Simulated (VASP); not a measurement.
# PbC2: what each functional gives, and what it costs, part 3 of 9

How does the gap of PbC2 depend on the functional? The cell is invented: it takes the structure of a Materials Project entry for CaC2 (space group 139 there), with some of its atoms replaced by other elements, volume scaled by an estimate. It may not be a known or stable phase. LASPH is on for some levels and off for others; the table marks which.

VASP 6.6.1, plane waves and PAW; the level of theory is named at each step.

Still holding for the runs below: Spin-orbit coupling is off here; with elements this heavy it splits and shifts levels by tenths of an eV or more.

So far, least gap on mesh and path (eV): step 3 (bands, level PBE, k 5×5×5) 1.81; step 4 (bands, level LDA, k 5×5×5) 1.69. The relaxed cell has a = 4.128, c = 6.755 Å (conventional setting).

## 5. Bands with PBEsol, k 5×5×5

This step: PBEsol; plane waves and PAW (Pb_d, C); invented cell (VASP 6.6.1).

PBEsol restores the gradient expansion of exchange and is tuned for the cells of solids.

File INCAR:

```
SYSTEM = PbC2
PREC = Accurate
ENCUT = 520
EDIFF = 1E-06
NELM = 100
ISMEAR = 0
SIGMA = 0.02
LREAL = .FALSE.
ALGO = Normal
GGA = PS
LORBIT = 11
LWAVE = .FALSE.
LCHARG = .FALSE.
KPAR = 4
```

File POSCAR:

```
PbC2
1.0
   -2.0641848795      2.0641848795      3.3773085415
    2.0641848795     -2.0641848795      3.3773085415
    2.0641848795      2.0641848795     -3.3773085415
Pb C
1 2
Direct
    0.0000000000      0.0000000000      0.0000000000
    0.5940435273      0.5940435273      0.0000000000
    0.4059564727      0.4059564727      0.0000000000
```

File KPOINTS:

```
Automatic mesh
0
Gamma
5 5 5
0 0 0
```

File KPOINTS_OPT:

```
Line mode
16
Line-mode
Reciprocal
  0.00000000   0.00000000   0.00000000 GAMMA
  0.00000000   0.00000000   0.50000000 X

  0.00000000   0.00000000   0.50000000 X
 -0.18677800   0.18677800   0.50000000 Y

 -0.18677800   0.18677800   0.50000000 Y
 -0.34338900   0.34338900   0.34338900 S

 -0.34338900   0.34338900   0.34338900 S
  0.00000000   0.00000000   0.00000000 GAMMA

  0.00000000   0.00000000   0.00000000 GAMMA
  0.50000000   0.50000000  -0.50000000 Z

  0.50000000   0.50000000  -0.50000000 Z
  0.34338900   0.65661100  -0.34338900 S1

  0.34338900   0.65661100  -0.34338900 S1
  0.00000000   0.50000000   0.00000000 N

  0.00000000   0.50000000   0.00000000 N
  0.25000000   0.25000000   0.25000000 P

  0.25000000   0.25000000   0.25000000 P
  0.50000000   0.50000000  -0.18677800 Y1

  0.50000000   0.50000000  -0.18677800 Y1
  0.50000000   0.50000000  -0.50000000 Z

  0.00000000   0.00000000   0.50000000 X
  0.25000000   0.25000000   0.25000000 P
```

The projector-augmented-wave data sets are Pb_d and C (PBE family, release 64).

The run is started by

```bash
mpirun -np 4 vasp_std
```

Numbers of over 12 decimals in the logs are rounded to 6 here.

Log:

```text
[banner, memory and clock lines left out]
running    4 mpi-ranks, on    1 nodes
[...]
[... a notice as in an earlier step ...]

 LDA part: xc-table for (Slater+PW92), standard interpolation
 POSCAR, INCAR and KPOINTS ok, starting setup
[...]
entering main loop
       N       E                     dE             d eps       ncg     rms          rms(c)
DAV:   1     0.172866935042E+03    0.17287E+03   -0.10925E+04   540   0.151E+03
DAV:   2    -0.675038128334E+01   -0.17962E+03   -0.17499E+03   617   0.372E+02
DAV:   3    -0.219685092272E+02   -0.15218E+02   -0.15188E+02   701   0.108E+02
DAV:   4    -0.223633304569E+02   -0.39482E+00   -0.39464E+00   709   0.215E+01
[...]
DAV:  12    -0.192895403471E+02    0.73413E-05   -0.20126E-04   673   0.111E-01    0.747E-03
DAV:  13    -0.192895405298E+02   -0.18269E-06   -0.23735E-05   708   0.301E-02    0.229E-03
DAV:  14    -0.192895404141E+02    0.11563E-06   -0.20132E-06   426   0.119E-02
   1 F= -.19289540E+02 E0= -.19289540E+02  d E =-.105958E-15
 Start KPOINTS_OPT (optional k-point list driver)
k-point batch [1-18\176]
       N       E                     dE             ncg
DAV:   1     0.733407325708E+03   -0.76159E+04      540
DAV:   2    -0.239426047576E+04   -0.31277E+04      631
DAV:   3    -0.263329886571E+04   -0.23904E+03      659
DAV:   4    -0.263939091456E+04   -0.60920E+01      701
DAV:   5    -0.263956767670E+04   -0.17676E+00      752
DAV:   6    -0.263957022989E+04   -0.25532E-02      724
DAV:   7    -0.263957025966E+04   -0.29774E-04      737
DAV:   8    -0.263957025993E+04   -0.26454E-06      522
[...]
k-point batch [163-176\176]
       N       E                     dE             ncg
DAV:   1     0.328493488601E+04   -0.10755E+05      420
DAV:   2     0.941126343222E+03   -0.23438E+04      504
DAV:   3     0.774210149925E+03   -0.16692E+03      483
DAV:   4     0.769417981068E+03   -0.47922E+01      542
DAV:   5     0.769242900861E+03   -0.17508E+00      572
DAV:   6     0.769236891877E+03   -0.60090E-02      568
DAV:   7     0.769236767275E+03   -0.12460E-03      566
DAV:   8     0.769236766421E+03   -0.85373E-06      449
```

Run time: 13 s. Hardware: 4 MPI ranks of Intel Xeon 6975P-C (Granite Rapids), shared host; peak memory 0.82 GiB; 48 s of CPU time.

From OUTCAR (step 5):

```text
  Total       -0.9612250     -0.9612250     -0.8747539      0.0000000      0.0000000      0.0000000
  in kB      -26.7551699    -26.7551699    -24.3482962      0.0000000      0.0000000      0.0000000
  external PRESSURE =     -25.9528787 kB  Pullay stress =       0.0000000 kB

 POSITION                                       TOTAL-FORCE (eV/Angst)
 -----------------------------------------------------------------------------------
      0.00000      0.00000      0.00000        -0.000000     -0.000000      0.000000
      0.00000      0.00000      4.01254         0.000000      0.000000      0.134534
      0.00000      0.00000      2.74208        -0.000000     -0.000000     -0.134534
 -----------------------------------------------------------------------------------
    total drift:                               -0.000000      0.000000     -0.000000

  FREE ENERGIE OF THE ION-ELECTRON SYSTEM (eV)
  ---------------------------------------------------
  free  energy   TOTEN  =       -19.2895404141 eV

  energy  without entropy=      -19.2895404141  energy(sigma->0) =      -19.28954041

[... 2 parts as in an earlier step ...]

[... 1 further part left out ...]
[key lines of the parts left out:]
E-fermi :   3.5913
```

The PAW data sets were made with PBE, which is usual practice but a small mismatch for other functionals. At this level the cell is under a tension of 2.6 GPa, so at these settings it is away from equilibrium.

The electronic bands at the labelled points (eV, zero at the valence-band top; v1 is the highest filled band, c1 the lowest empty one):

```csv
point,v4,v3,v2,v1,c1,c2
Γ,-3.70,-2.46,-2.46,-0.12,3.74,3.79
0.47 of the way,-4.14,-2.91,-1.89,-0.42,2.85,2.97
X,-4.69,-4.67,-3.48,-0.45,2.09,4.70
0.53 of the way,-4.86,-4.55,-2.98,-0.45,2.24,4.10
Y,-5.23,-4.27,-2.10,-0.53,2.63,3.26
0.53 of the way,-5.54,-3.51,-1.57,-0.94,3.07,3.12
S,-5.64,-2.69,-2.08,-0.99,3.29,3.32
0.47 of the way,-4.38,-2.12,-1.90,-0.15,2.32,2.40
Γ,-3.70,-2.46,-2.46,-0.12,3.74,3.79
0.47 of the way,-3.45,-2.83,-2.83,-2.07,4.08,4.08
Z,-6.22,-3.25,-3.25,-0.61,5.16,5.53
0.53 of the way,-6.04,-3.07,-2.85,-0.72,4.24,4.33
S1,-5.64,-2.69,-2.08,-0.99,3.29,3.32
0.53 of the way,-4.65,-2.33,-1.86,-1.34,2.34,3.15
N,-3.47,-3.02,-2.17,-0.87,1.72,2.86
0.47 of the way,-3.50,-3.47,-2.47,-2.24,2.78,3.34
P,-4.14,-4.14,-3.03,-2.42,3.24,3.24
0.47 of the way,-4.42,-4.16,-3.31,-1.25,2.56,4.09
Y1,-5.23,-4.27,-2.10,-0.53,2.63,3.26
0.47 of the way,-5.89,-3.64,-2.00,-0.83,3.76,3.88
Z,-6.22,-3.25,-3.25,-0.61,5.16,5.53
jump to X,-4.69,-4.67,-3.48,-0.45,2.09,4.70
0.47 of the way,-4.54,-4.17,-3.67,-1.13,2.39,4.22
P,-4.14,-4.14,-3.03,-2.42,3.24,3.24
```

Of the projections kept (Pb, C), the largest for each band there; the rest of the weight can lie on other orbitals:

```csv
point,v4,v3,v2,v1,c1,c2
Γ,C 0.97,C 0.90,C 0.90,C 0.69,Pb 0.95,C 0.91
X,C 0.89,C 0.70,C 0.77,C 0.84,C 0.83,Pb 0.60
Y,C 0.85,C 0.73,C 0.82,C 0.82,C 0.78,Pb 0.76
S,C 0.82,C 0.89,C 0.62,C 0.93,Pb 0.58,C 0.70
Γ,C 0.97,C 0.90,C 0.90,C 0.69,Pb 0.95,C 0.91
Z,C 0.80,C 0.83,C 0.83,C 0.96,C 0.51,Pb 1.00
```

The electronic bands as a text plot (rows in eV, shown from -8.0 to 5.5 only; labels by their first letter):

```
    5.2 |                            ++                     ++
    4.7 |       ++                  +  +                   ++ +
    4.1 |      +  +          +    ++    +            ++    +   +
    3.6 |++   +    +   +      ++++       +      +++ +  +  +     +
    3.0 | ++++      +++ +   +++           ++++++ ++++   ++      +
    2.4 |    +++  ++     ++++               +  ++    ++++     ++
    1.9 |       ++                           ++
    1.3 |
    0.7 |
    0.2 | *                 ***
   -0.4 |* **********     **   **     **               **   **
   -1.0 |            *****          **  ***  **       *  ***  *
   -1.5 |            ** ***      * *       **  *     *   **    *
   -2.1 | ****      *  * *****    *      ** *****   *   *       *
   -2.6 |****      *   **     *****     **** *  ****   *   *
   -3.2 |    ******   *          ********     *** *** *    ***  *
   -3.8 |***   *     *       ****            *   ** **   **   ***
   -4.3 |   ***** ***      **      *        *      ******     ***
   -4.9 |       ****     **         *      *           *      *
   -5.5 |           *****                 *             **
   -6.0 |                            *****                ****
   -6.6 |
   -7.2 |      *****                *****          ***    *******
   -7.7 |******     *****   ********     **      **   ****
         Γ       X  Y  S       Γ      Z   S   N    P    Y   Z|X P
```

The gap is 1.72 eV, indirect. Against PBE that is -0.09 eV; the cost is about the same.

## 6. Bands with r2SCAN, k 5×5×5

This step: r2SCAN; plane waves and PAW (Pb_d, C); invented cell (VASP 6.6.1).

r2SCAN adds the kinetic-energy density, costs more than a GGA and is run with LASPH.

Edit INCAR of step 5 so:

```diff
@@ -9,3 +9,4 @@
 ALGO = Normal
-GGA = PS
+METAGGA = R2SCAN
+LASPH = .TRUE.
 LORBIT = 11
```

POSCAR is that of step 5.

KPOINTS is that of step 5.

KPOINTS_OPT is that of step 5.

The run is started by

```bash
mpirun -np 4 vasp_std
```

Log:

```text
[banner, memory and clock lines left out]
running    4 mpi-ranks, on    1 nodes
[...]
[... a notice as in an earlier step ...]

 LDA part: xc-table for (None), standard interpolation
 POSCAR, INCAR and KPOINTS ok, starting setup
[...]
entering main loop
       N       E                     dE             d eps       ncg     rms          rms(c)
DAV:   1     0.119956418910E+03    0.11996E+03   -0.11144E+04   540   0.154E+03
DAV:   2    -0.648050254811E+02   -0.18476E+03   -0.17994E+03   617   0.380E+02
DAV:   3    -0.802057193817E+02   -0.15401E+02   -0.15371E+02   701   0.110E+02
DAV:   4    -0.806002215928E+02   -0.39450E+00   -0.39430E+00   701   0.217E+01
[...]
DAV:  12    -0.726265122341E+02   -0.37221E-04   -0.17374E-04   715   0.166E-01    0.102E-02
DAV:  13    -0.726265148561E+02   -0.26219E-05   -0.59615E-06   694   0.304E-02    0.394E-03
DAV:  14    -0.726265144266E+02    0.42945E-06   -0.83094E-07   368   0.176E-02
   1 F= -.72626514E+02 E0= -.72626514E+02  d E =-.156987E-18
 Start KPOINTS_OPT (optional k-point list driver)
k-point batch [1-18\176]
       N       E                     dE             ncg
DAV:   1     0.681403846820E+03   -0.76679E+04      540
DAV:   2    -0.257319524340E+04   -0.32546E+04      624
DAV:   3    -0.282121864507E+04   -0.24802E+03      645
DAV:   4    -0.282788065060E+04   -0.66620E+01      706
DAV:   5    -0.282811034754E+04   -0.22970E+00      730
DAV:   6    -0.282811559429E+04   -0.52467E-02      746
DAV:   7    -0.282811563678E+04   -0.42495E-04      730
DAV:   8    -0.282811563725E+04   -0.47038E-06      522
[...]
k-point batch [163-176\176]
       N       E                     dE             ncg
DAV:   1     0.324151407858E+04   -0.10799E+05      420
DAV:   2     0.792509957574E+03   -0.24490E+04      525
DAV:   3     0.626920597720E+03   -0.16559E+03      469
DAV:   4     0.622161985858E+03   -0.47586E+01      593
DAV:   5     0.622035098476E+03   -0.12689E+00      514
DAV:   6     0.622028362645E+03   -0.67358E-02      634
DAV:   7     0.622028321349E+03   -0.41296E-04      514
DAV:   8     0.622028320790E+03   -0.55886E-06      462
```

Wall time 44 s (4 MPI ranks); peak memory 0.87 GiB.

OUTCAR, selected parts (step 6):

```text
  Total       -0.3095012     -0.3095012     -0.9405049      0.0000000      0.0000000      0.0000000
  in kB       -8.6147948     -8.6147948    -26.1784369      0.0000000      0.0000000      0.0000000
  external PRESSURE =     -14.4693422 kB  Pullay stress =       0.0000000 kB

 POSITION                                       TOTAL-FORCE (eV/Angst)
 -----------------------------------------------------------------------------------
      0.00000      0.00000      0.00000         0.000000      0.000000      0.000000
      0.00000      0.00000      4.01254        -0.000000     -0.000000     -0.549921
      0.00000      0.00000      2.74208        -0.000000     -0.000000      0.549921
 -----------------------------------------------------------------------------------
    total drift:                               -0.000000      0.000000     -0.000000

  FREE ENERGIE OF THE ION-ELECTRON SYSTEM (eV)
  ---------------------------------------------------
  free  energy   TOTEN  =       -72.6265144266 eV

  energy  without entropy=      -72.6265144266  energy(sigma->0) =      -72.62651443

[... 2 parts as in an earlier step ...]

[... 1 further part left out ...]
[key lines of the parts left out:]
E-fermi :   3.4713
```

Electronic bands along the path, in eV, zero at the valence-band top; v1 is the highest filled band, c1 the lowest empty one:

```csv
point,v4,v3,v2,v1,c1,c2
Γ,-4.11,-2.44,-2.44,-0.19,4.18,4.18
0.47 of the way,-4.53,-2.90,-1.89,-0.43,3.21,3.39
X,-5.06,-4.67,-3.47,-0.55,2.42,5.23
0.53 of the way,-5.23,-4.55,-2.96,-0.53,2.58,4.59
Y,-5.58,-4.27,-2.09,-0.57,2.97,3.68
0.53 of the way,-5.88,-3.50,-1.56,-0.97,3.47,3.47
S,-5.98,-2.68,-2.01,-1.07,3.68,3.71
0.47 of the way,-4.75,-2.11,-1.92,-0.09,2.66,2.76
Γ,-4.11,-2.44,-2.44,-0.19,4.18,4.18
0.47 of the way,-3.67,-2.82,-2.82,-2.22,4.51,4.51
Z,-6.54,-3.25,-3.25,-0.73,5.62,6.10
0.53 of the way,-6.37,-3.07,-2.82,-0.83,4.65,4.83
S1,-5.98,-2.68,-2.01,-1.07,3.68,3.71
0.53 of the way,-4.94,-2.33,-1.95,-1.25,2.70,3.51
N,-3.79,-3.09,-2.16,-0.80,2.08,3.28
0.47 of the way,-3.78,-3.47,-2.55,-2.21,3.15,3.76
P,-4.14,-4.14,-3.31,-2.54,3.64,3.64
0.47 of the way,-4.46,-4.41,-3.29,-1.35,2.91,4.57
Y1,-5.58,-4.27,-2.09,-0.57,2.97,3.68
0.47 of the way,-6.22,-3.64,-1.96,-0.93,4.13,4.32
Z,-6.54,-3.25,-3.25,-0.73,5.62,6.10
jump to X,-5.06,-4.67,-3.47,-0.55,2.42,5.23
0.47 of the way,-4.54,-4.48,-3.66,-1.23,2.74,4.71
P,-4.14,-4.14,-3.31,-2.54,3.64,3.64
```

Of the projections kept (Pb, C), the largest for each band there; the rest of the weight can lie on other orbitals:

```csv
point,v4,v3,v2,v1,c1,c2
Γ,C 0.97,C 0.90,C 0.90,C 0.68,C 0.91,C 0.91
X,C 0.90,C 0.71,C 0.78,C 0.83,C 0.83,Pb 0.63
Y,C 0.86,C 0.74,C 0.84,C 0.81,C 0.77,Pb 0.79
S,C 0.84,C 0.89,C 0.62,C 0.92,C 0.68,Pb 0.62
Γ,C 0.97,C 0.90,C 0.90,C 0.68,C 0.91,C 0.91
Z,C 0.82,C 0.83,C 0.83,C 0.96,Pb 0.51,Pb 1.00
```

The electronic bands as a text plot (rows in eV, shown from -8.0 to 6.1 only; labels by their first letter):

```
    5.8 |                            ++                     ++
    5.2 |       ++                  +  +                   ++ +
    4.6 |      +  +               ++    +             +    +   +
    4.0 |++   +    +         +++++       +       +  ++ +  +     +
    3.5 | ++++      +++++   + +           +++++++++++   ++      +
    2.9 |    ++    ++   ++++++             +    +    ++++      +
    2.3 |      ++++                         ++++              +
    1.7 |
    1.1 |
    0.5 |
   -0.1 |***               *****
   -0.7 |   **********   **     *    ****    **        *** ****
   -1.2 |             ***        *  *    ****  *      *   *
   -1.8 |  ***      **** ***       *      **    *    *  ***    *
   -2.4 |***       *    *** *******      ************  *   *    *
   -3.0 |   ***   *   **          ********   *** **   *     **
   -3.6 |      ***   *           **           **** ***    *** ***
   -4.2 |***   *   **       *****  *         *    ********     **
   -4.8 |   *******        *                *         *       *
   -5.4 |        ***    ***         *      *           **
   -5.9 |           ****             *   **              **
   -6.5 |                             ***                  ***
   -7.1 |       ***                  ****                  ****
   -7.7 |*******   *****     ********    **      **********    **
         Γ       X  Y  S       Γ      Z   S   N    P    Y   Z|X P
```

The gap is 2.08 eV, indirect. Against PBE that is +0.27 eV; this run took 3.4 times the core time.

(Part 3 of 9 ends here.)

[Lines on the potential files, build, host, timing and source positions are cut from VASP's logs without a mark.]

[Logs are printed without paths, hosts, clocks, repeated set-up lines and the standing remarks that a program may print on its own settings, such as how far it seeks lower states.]

[Hosts, paths, dates, database ids (printed as entryN), source tags and the programs' standing remarks are cut or masked in the printed files.]

[A measured line is paired with the nearest computed mode of its activity, which favours agreement.]

[In band tables of VASP the shares of atoms and orbitals are scaled to a sum of 1 inside the atoms' spheres.]
